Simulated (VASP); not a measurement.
## Input and output of a VASP PBE single-point calculation on H$_{3}$BrO (strained database structure)

INCAR

```
LREAL = .FALSE.
NBANDS = 16
PREC = Accurate
NELM = 120
ENCUT = 520
ISMEAR = -1
LELF = .TRUE.
GGA = PE
NSW = 0
LWAVE = .FALSE.
SIGMA = 0.02
EDIFF = 1E-7
LASPH = .TRUE.
LCHARG = .TRUE.
IBRION = -1
ISIF = 2
```

KPOINTS

```
KPOINTS created by Atomic Simulation Environment
0
Gamma
6 6 6
0 0 0
```

KPOINTS_OPT

```
special points
8
Reciprocal
0.0000000000 0.0000000000 0.0000000000 1
0.5000000000 0.5000000000 -0.5000000000 1
0.5000070176 0.3381438026 -0.6618479433 1
0.3381645156 -0.3381488891 -0.4999818270 1
0.0000096709 -0.0000018053 -0.4999895878 1
0.0000181698 -0.4190760437 -0.4190546723 1
0.4190857666 -0.0000025432 -0.5809148851 1
0.5000120077 -0.0000023371 -0.4999890561 1
```

POSCAR

```
H  Br O
 1.0000000000000000
     3.3605617050999999   -2.5217953717000001    0.1448882263000000
     3.3605617050999999    2.5217953717000001    0.1448882263000000
    -1.4812592231999999    0.0000000000000000    3.8354469856000000
 H   Br  O
   3   1   1
Cartesian
  1.5935185802734526  0.0000000000000000  1.4499232346708475
  2.1999418454774720 -0.8289899320350033  2.7479597190133074
  2.1999418454774715  0.8289899320350033  2.7479597190133074
 -1.3868711572123753 -0.0000000000000000  3.8034262061033761
  2.3022381689495424 -0.0000000000000001  2.1724554150536264
```

VASP ran with the recommended PBE PAW datasets (16 valence electrons in the cell).

Command

```
mpirun -np 1 vasp_std
```

OSZICAR

```
N       E                     dE             d eps       ncg     rms          rms(c)
DAV:   1     0.630078999259E+02    0.63008E+02   -0.69322E+03  2176   0.844E+02
DAV:   2    -0.165985925732E+02   -0.79606E+02   -0.73682E+02  3056   0.181E+02
DAV:   3    -0.216075051298E+02   -0.50089E+01   -0.49925E+01  2640   0.447E+01
DAV:   4    -0.216415041663E+02   -0.33999E-01   -0.33997E-01  2928   0.437E+00
DAV:   5    -0.216417503469E+02   -0.24618E-03   -0.24618E-03  2744   0.349E-01    0.697E+00
DAV:   6    -0.206588751714E+02    0.98288E+00   -0.23320E+00  2336   0.123E+01    0.294E+00
DAV:   7    -0.206492986738E+02    0.95765E-02   -0.13380E-01  2584   0.260E+00    0.184E+00
DAV:   8    -0.206603066006E+02   -0.11008E-01   -0.28726E-02  2688   0.118E+00    0.350E-01
DAV:   9    -0.206617234255E+02   -0.14168E-02   -0.14151E-03  2896   0.349E-01    0.993E-02
DAV:  10    -0.206621156057E+02   -0.39218E-03   -0.43886E-04  2528   0.159E-01    0.401E-02
DAV:  11    -0.206621534497E+02   -0.37844E-04   -0.32133E-05  2832   0.462E-02    0.159E-02
DAV:  12    -0.206621700920E+02   -0.16642E-04   -0.21339E-05  2448   0.342E-02    0.378E-03
DAV:  13    -0.206621704316E+02   -0.33961E-06   -0.95818E-07  3016   0.853E-03    0.201E-03
DAV:  14    -0.206621704837E+02   -0.52148E-07   -0.12658E-07  1936   0.269E-03
   1 F= -.20662170E+02 E0= -.20662170E+02  d E =-.382952E-11
       N       E                     dE             ncg
DAV:   1     0.196308868790E+04   -0.39734E+04      256
DAV:   2     0.136465707094E+04   -0.59843E+03      352
DAV:   3     0.132733219403E+04   -0.37325E+02      312
DAV:   4     0.132709589570E+04   -0.23630E+00      352
DAV:   5     0.132709417686E+04   -0.17188E-02      320
DAV:   6     0.132709415916E+04   -0.17703E-04      360
DAV:   7     0.132709415895E+04   -0.21191E-06      336
DAV:   8     0.132709415895E+04   -0.23861E-08      280
```

From OUTCAR

```
k-points           NKPTS =     68   k-points in BZ     NKDIM =     68   number of bands    NBANDS=     16

   NELECT =      16.0000    total number of electrons

   dimension x,y,z NGX =    32 NGY =   32 NGZ =   32
   dimension x,y,z NGXF=    64 NGYF=   64 NGZF=   64

  energy-cutoff  :      520.00
  volume of cell :       66.09
      direct lattice vectors                 reciprocal lattice vectors
     3.360561705 -2.521795372  0.144888226     0.146347836 -0.198271440  0.056519900
     3.360561705  2.521795372  0.144888226     0.146347836  0.198271440  0.056519900
    -1.481259223  0.000000000  3.835446986    -0.011056901  0.000000000  0.256455602

 k-points in reciprocal lattice and weights: KPOINTS created by Atomic Simulation Env
   0.00000000  0.00000000  0.00000000       0.005
   0.16666667 -0.00000000 -0.00000000       0.019
   0.33333333 -0.00000000  0.00000000       0.019
   0.50000000 -0.00000000 -0.00000000       0.009
   0.16666667  0.16666667 -0.00000000       0.009
   0.33333333  0.16666667  0.00000000       0.019
   0.50000000  0.16666667 -0.00000000       0.019
  -0.33333333  0.16666667  0.00000000       0.019
   ...

 E-fermi :  -0.8721

 k-point     1 :       0.0000    0.0000    0.0000
  band No.  band energies     occupation
      1     -23.1742      2.00000
      2     -14.1162      2.00000
      3     -10.1719      2.00000
      4     -10.1629      2.00000
      5      -5.3321      2.00000
      6      -1.8473      2.00000
      7      -1.8304      2.00000
      8      -1.2897      2.00000
      9       3.0870      0.00000
     10       6.8952      0.00000
     11       6.8993      0.00000
     12       8.1514      0.00000
     13       8.2245      0.00000
     14      10.9628      0.00000
     15      11.6372      0.00000
     16      12.6258      0.00000

 k-point     2 :       0.1667   -0.0000   -0.0000
  band No.  band energies     occupation
      1     -23.1680      2.00000
      2     -14.1525      2.00000
      3     -10.1598      2.00000
      4     -10.0826      2.00000
      5      -5.3575      2.00000
      6      -2.2187      2.00000
      7      -1.8630      2.00000
      8      -1.3678      2.00000
      9       3.7290      0.00000
     10       7.0032      0.00000
     11       7.0647      0.00000
     12       8.2857      0.00000
     13       8.3736      0.00000
     14      10.3239      0.00000
     15      11.5927      0.00000
     16      12.1991      0.00000

 k-point     3 :       0.3333   -0.0000    0.0000
  band No.  band energies     occupation
      1     -23.1555      2.00000
      2     -14.2230      2.00000
      3     -10.1493      2.00000
      4      -9.9024      2.00000
      5      -5.4115      2.00000
      6      -2.8792      2.00000
      7      -1.9198      2.00000
      8      -1.4399      2.00000
      9       4.9641      0.00000
     10       7.1949      0.00000
     11       7.4284      0.00000
     12       8.3336      0.00000
     13       8.6962      0.00000
     14       9.6675      0.00000
     15      11.0845      0.00000
     16      12.0510      0.00000

 k-point     4 :       0.5000   -0.0000   -0.0000
  band No.  band energies     occupation
      1     -23.1492      2.00000
      2     -14.2571      2.00000
      3     -10.1441      2.00000
      4      -9.8085      2.00000
      5      -5.4410      2.00000
      6      -3.1674      2.00000
      7      -1.9485      2.00000
      8      -1.4655      2.00000
      9       5.6108      0.00000
     10       7.4065      0.00000
     11       7.7739      0.00000
     12       8.2518      0.00000
     13       8.7094      0.00000
     14       9.0629      0.00000
     15      10.6708      0.00000
     16      12.4635      0.00000

 k-point     5 :       0.1667    0.1667   -0.0000
  band No.  band energies     occupation
      1     -23.1652      2.00000
      2     -14.1287      2.00000
      3     -10.2016      2.00000
      4     -10.0729      2.00000
      5      -5.3861      2.00000
      6      -2.2054      2.00000
      7      -1.9541      2.00000
      8      -1.4403      2.00000
      9       3.9419      0.00000
     10       6.8762      0.00000
     11       7.5536      0.00000
     12       8.1036      0.00000
     13       8.1955      0.00000
     14       9.8081      0.00000
     15      10.9882      0.00000
     16      12.8012      0.00000

 k-point     6 :       0.3333    0.1667    0.0000
  band No.  band energies     occupation
      1     -23.1546      2.00000
      2     -14.1641      2.00000
      3     -10.1982      2.00000
      4      -9.9710      2.00000
      5      -5.4599      2.00000
      6      -2.6625      2.00000
      7      -1.9907      2.00000
      8      -1.4928      2.00000
      9       4.8755      0.00000
     10       6.6302      0.00000
     11       7.7089      0.00000
     12       8.1678      0.00000
     13       8.5708      0.00000
     14       9.6496      0.00000
     15      10.9935      0.00000
     16      12.4840      0.00000

 k-point     7 :       0.5000    0.1667   -0.0000
  band No.  band energies     occupation
      1     -23.1468      2.00000
      2     -14.2212      2.00000
      3     -10.1874      2.00000
      4      -9.8411      2.00000
      5      -5.5084      2.00000
      6      -2.9812      2.00000
      7      -2.0122      2.00000
      8      -1.5418      2.00000
      9       5.8606      0.00000
     10       6.4709      0.00000
     11       7.7232      0.00000
     12       8.1246      0.00000
     13       8.8465      0.00000
     14       9.6697      0.00000
     15      10.7386      0.00000
     16      12.6867      0.00000

 k-point     8 :      -0.3333    0.1667    0.0000
  band No.  band energies     occupation
      1     -23.1496      2.00000
      2     -14.2430      2.00000
      3     -10.1876      2.00000
      4      -9.8101      2.00000
      5      -5.4790      2.00000
      6      -2.8936      2.00000
      7      -2.0070      2.00000
      8      -1.5544      2.00000
      9       5.4984      0.00000
     10       7.0933      0.00000
     11       7.4444      0.00000
     12       8.4240      0.00000
     13       8.8058      0.00000
     14       9.2816      0.00000
     15      11.1203      0.00000
     16      12.3399      0.00000

 k-point     9 :      -0.1667    0.1667    0.0000
  band No.  band energies     occupation
      1     -23.1602      2.00000
      2     -14.2096      2.00000
      3     -10.1788      2.00000
      4      -9.9275      2.00000
      5      -5.4022      2.00000
      6      -2.5231      2.00000
      7      -1.9291      2.00000
      8      -1.4778      2.00000
      9       4.4773      0.00000
     10       6.9301      0.00000
     11       7.5008      0.00000
     12       8.3010      0.00000
     13       8.7151      0.00000
     14       9.5810      0.00000
     15      11.5450      0.00000
     16      12.9667      0.00000

 k-point    10 :       0.3333    0.3333   -0.0000
  band No.  band energies     occupation
      1     -23.1478      2.00000
      2     -14.1251      2.00000
      3     -10.2610      2.00000
      4      -9.9745      2.00000
      5      -5.5704      2.00000
      6      -2.5059      2.00000
      7      -2.1372      2.00000
      8      -1.5668      2.00000
      9       4.9078      0.00000
     10       6.2931      0.00000
     11       7.8093      0.00000
     12       7.8440      0.00000
     13       9.2090      0.00000
     14       9.5171      0.00000
     15      11.1543      0.00000
     16      13.6548      0.00000

 k-point    11 :       0.5000    0.3333   -0.0000
  band No.  band energies     occupation
      1     -23.1418      2.00000
      2     -14.1471      2.00000
      3     -10.2607      2.00000
      4      -9.9220      2.00000
      5      -5.6318      2.00000
      6      -2.5920      2.00000
      7      -2.1930      2.00000
      8      -1.5992      2.00000
      9       5.2135      0.00000
     10       6.2189      0.00000
     11       7.6589      0.00000
     12       7.9503      0.00000
     13       9.0028      0.00000
     14      10.1834      0.00000
     15      11.4946      0.00000
     16      13.3223      0.00000

 k-point    12 :      -0.3333    0.3333    0.0000
  band No.  band energies     occupation
      1     -23.1427      2.00000
      2     -14.2061      2.00000
      3     -10.2353      2.00000
      4      -9.8271      2.00000
      5      -5.5884      2.00000
      6      -2.7231      2.00000
      7      -2.2046      2.00000
      8      -1.6024      2.00000
      9       5.7592      0.00000
     10       6.4980      0.00000
     11       7.4643      0.00000
     12       7.9287      0.00000
     13       9.1105      0.00000
     14      10.4365      0.00000
     15      10.7671      0.00000
     16      12.1523      0.00000

 ...

  Total        0.5368137      0.9234672      0.8423888      0.0000000      0.0000000      0.0167613
  in kB       13.0135167     22.3868268     20.4213129      0.0000000      0.0000000      0.4063309
  external PRESSURE =      18.6072188 kB  Pullay stress =       0.0000000 kB

 POSITION                                       TOTAL-FORCE (eV/Angst)
 -----------------------------------------------------------------------------------
      1.59352      0.00000      1.44992        -0.299241      0.000000     -0.348610
      2.19994     -0.82899      2.74796        -0.015795     -0.378613      0.250111
      2.19994      0.82899      2.74796        -0.015795      0.378613      0.250111
     -1.38687      0.00000      3.80343         0.041818      0.000000     -0.019188
      2.30224      0.00000      2.17246         0.289013      0.000000     -0.132424
 -----------------------------------------------------------------------------------
    total drift:                                0.000258     -0.000000     -0.000002

  FREE ENERGIE OF THE ION-ELECTRON SYSTEM (eV)
  ---------------------------------------------------
  free  energy   TOTEN  =       -20.6621704837 eV

  energy  without entropy=      -20.6621704837  energy(sigma->0) =      -20.66217048
```

The gap between bands v and c is 4.38 eV. The least direct gap is 4.38 eV, the pressure is 1.9 GPa and the largest force is 0.46 eV/Å.

Band v is the last that the valence electrons fill when counted band by band, and c is the next.

The run took about 50 s on one core of a shared host (Intel Xeon Platinum 8488C) and held 0.25 GiB at most.
